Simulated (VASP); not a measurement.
# MnCo (Pm-3m) in VASP: reference runs, part 2 of 2

VASP 6.6.1.

### 3 Single point, PBEsol, collinear spin, ferromagnetic start (atoms moved at random, drawn with an rms of 0.05 Å)

The input, INCAR:

```
SYSTEM = MnCo
ALGO     = Normal         ! electronic algorithm
EDIFF    = 1E-7           ! SCF threshold, eV
ENCUT    = 520            ! plane-wave cutoff, eV
GGA      = PS             ! functional
ISIF     = 2              ! what is computed and relaxed
ISMEAR   = -1             ! smearing method
ISPIN    = 2              ! spin polarisation
LASPH    = .True.         ! aspherical terms in the spheres
LCHARG   = .False.        ! write CHGCAR
LMAXMIX  = 4              ! l up to which the mixer works
LORBIT   = 11             ! projections on sites
LREAL    = .False.        ! projectors in reciprocal space
LWAVE    = .False.        ! write WAVECAR
MAGMOM   = 2 4            ! initial moments
NBANDS   = 22             ! bands
NELM     = 100            ! most SCF steps
PREC     = Accurate       ! precision mode
SIGMA    = 0.05           ! smearing width, eV
```

The input, KPOINTS:

```
k-points
0
Gamma
  9 9 9
  0 0 0
```

The input, POSCAR:

```
MnCo
1.0
    2.8536000000      0.0000000000      0.0000000000
    0.0000000000      2.8536000000      0.0000000000
    0.0000000000      0.0000000000      2.8536000000
Co Mn
1 1
Direct
    0.4991300000      0.5043720000      0.4900630000
   -0.0091710000      0.0042400000     -0.0032530000
```

Potentials or basis: VASP PAW PBE potentials, release 64 (Co, Mn_pv).

Started as:

```sh
$ cat potpaw_PBE.64/Co/POTCAR potpaw_PBE.64/Mn_pv/POTCAR > POTCAR
$ mpirun -np 1 vasp_std > vasp.out
```

OUTCAR:

```text
SYSTEM = MnCo
   EDIFF = 1E-7
   ENCUT = 520
   GGA = PS
   ISIF = 2
   ISMEAR = -1
   ISPIN = 2
   LASPH = .True.
   LORBIT = 11
   LREAL = .False.
   NELM = 100
   PREC = Accurate

 ion  position               nearest neighbor table
   1  0.499  0.504  0.490-   2 2.45   2 2.45   2 2.47   2 2.47   2 2.47   2 2.47   2 2.50   2 2.50

   2  0.991  0.004  0.997-   1 2.45   1 2.45   1 2.47   1 2.47   1 2.47   1 2.47   1 2.50   1 2.50

  LATTYP: Found a simple cubic cell.
 ALAT       =     2.8536000000

  Lattice vectors:

 A1 = (   2.8536000000,   0.0000000000,   0.0000000000)
 A2 = (   0.0000000000,   2.8536000000,   0.0000000000)
 A3 = (   0.0000000000,   0.0000000000,   2.8536000000)

Analysis of symmetry for initial positions (statically):
=====================================================================
 Subroutine PRICEL returns:
 Original cell was already a primitive cell.

 Routine SETGRP: Setting up the symmetry group for a
 simple cubic supercell.

 Subroutine GETGRP returns: Found  1 space group operations
 (whereof  1 operations were pure point group operations)
 out of a pool of 48 trial point group operations.

The static configuration has the point symmetry C_1 .

Analysis of symmetry for dynamics (positions and initial velocities):
=====================================================================
 Subroutine PRICEL returns:
 Original cell was already a primitive cell.

 Routine SETGRP: Setting up the symmetry group for a
 simple cubic supercell.

 Subroutine GETGRP returns: Found  1 space group operations
 (whereof  1 operations were pure point group operations)
 out of a pool of 48 trial point group operations.

The dynamic configuration has the point symmetry C_1 .

Analysis of structural, dynamic, and magnetic symmetry:
=====================================================================
 Subroutine PRICEL returns:
 Original cell was already a primitive cell.

 Routine SETGRP: Setting up the symmetry group for a
 simple cubic supercell.

 Subroutine GETGRP returns: Found  1 space group operations
 (whereof  1 operations were pure point group operations)
 out of a pool of 48 trial point group operations.

[... 146 lines left out ...]

  energy without entropy =      -17.33629988  energy(sigma->0) =      -17.34355424

 E-fermi :   9.2914     XC(G=0): -13.4161

 val. band max:        9.2870600304   @ k =  -0.4444   0.0000   0.4444
 cond. band min:       9.3337205300   @ k =   0.1111   0.0000   0.0000
 fundamental gap:      0.0466604996
 Fermi energy:         9.2914021459

 spin component 1

 k-point     1 :       0.0000    0.0000    0.0000
  band No.  band energies     occupation
      1     -39.6658      1.00000
      2     -39.6655      1.00000
      3     -39.6655      1.00000
      4       0.7709      1.00000
      5       4.5520      1.00000
      6       4.5544      1.00000
[... 589 lines left out ...]
     21      31.3420      0.00000
     22      32.2827      0.00000

 [... further k-points ...]

 spin component 2

 k-point     1 :       0.0000    0.0000    0.0000
  band No.  band energies     occupation
      1     -36.6439      1.00000
      2     -36.6439      1.00000
      3     -36.6429      1.00000
      4       1.1255      1.00000
      5       6.1861      1.00000
      6       6.1884      1.00000
[... 589 lines left out ...]
     21      31.7218      0.00000
     22      32.7106      0.00000

 [... further k-points ...]

------------------------ aborting loop because EDIFF is reached ----------------------------------------

  FORCE on cell =-STRESS in cart. coord.  units (eV):
  Direction    XX          YY          ZZ          XY          YZ          ZX
  --------------------------------------------------------------------------------------
  -------------------------------------------------------------------------------------
  Total       -1.3580828     -1.3536581     -1.3572812      0.0000904     -0.0000875     -0.0061184
  in kB      -93.6391665    -93.3340830    -93.5839002      0.0062320     -0.0060357     -0.4218607
  external PRESSURE =     -93.5190499 kB  Pullay stress =       0.0000000 kB

 VOLUME and BASIS-vectors are now :
 -----------------------------------------------------------------------------
  energy-cutoff  :      520.00
  volume of cell :       23.24
      direct lattice vectors                 reciprocal lattice vectors
     2.853600000  0.000000000  0.000000000     0.350434539  0.000000000  0.000000000
     0.000000000  2.853600000  0.000000000     0.000000000  0.350434539  0.000000000
     0.000000000  0.000000000  2.853600000     0.000000000  0.000000000  0.350434539

 POSITION                                       TOTAL-FORCE (eV/Angst)
 -----------------------------------------------------------------------------------
      1.42432      1.43928      1.39844        -0.154864     -0.002226      0.124517
      2.82743      0.01210      2.84432         0.154864      0.002226     -0.124517
 -----------------------------------------------------------------------------------
    total drift:                                0.000050     -0.000462      0.000409

  FREE ENERGIE OF THE ION-ELECTRON SYSTEM (eV)
  ---------------------------------------------------
  free  energy   TOTEN  =       -17.3508086012 eV

  energy  without entropy=      -17.3362998848  energy(sigma->0) =      -17.34355424

 total charge

# of ion       s       p       d       tot
------------------------------------------
    1        0.497   0.515   7.283   8.295
    2        0.369   6.334   5.021  11.723
--------------------------------------------------
tot          0.866   6.849  12.303  20.018

 magnetization (x)

# of ion       s       p       d       tot
------------------------------------------
    1       -0.010  -0.028   1.224   1.186
    2        0.001  -0.005   2.814   2.810
--------------------------------------------------
tot         -0.009  -0.033   4.038   3.996
```

stdout:

```text
POSCAR found type information on POSCAR CoMn
 POSCAR found :  2 types and       2 ions
 scaLAPACK will be used
 -----------------------------------------------------------------------------
|                                                                             |
|                                                                             |
|     You enforced a specific xc type in the INCAR file but a different       |
|     I HOPE YOU KNOW WHAT YOU ARE DOING!                                     |
|                                                                             |
 -----------------------------------------------------------------------------

 LDA part: xc-table for (Slater+PW92), standard interpolation
 POSCAR, INCAR and KPOINTS ok, starting setup
 FFT: planning ... GRIDC
 FFT: planning ... GRID_SOFT
 FFT: planning ... GRID
 WAVECAR not read
 entering main loop
```

Hardware: 1 thread of AMD EPYC 9R45 (Zen 5), shared host.

Results:

```yaml
Free_energy: -17.3508 eV
Pressure: -9.4 GPa
Largest_force: 0.199 eV/Å
Band_gap_on_the_k_mesh: none (metal or under the smearing width)
Net_moment: 4.03 μB per cell
Site_moments: Co +1.19; Mn +2.81 μB
Valence_electrons_inside_the_program's_atomic_spheres: Co 8.29; Mn 11.72
```

Forces in eV/Å, atoms in the order of the input:
```
Co  -0.155 -0.002  0.125
Mn   0.155  0.002 -0.125
```

Caveat: the PAW data sets were made with another functional, which shifts forces and pressure a little.
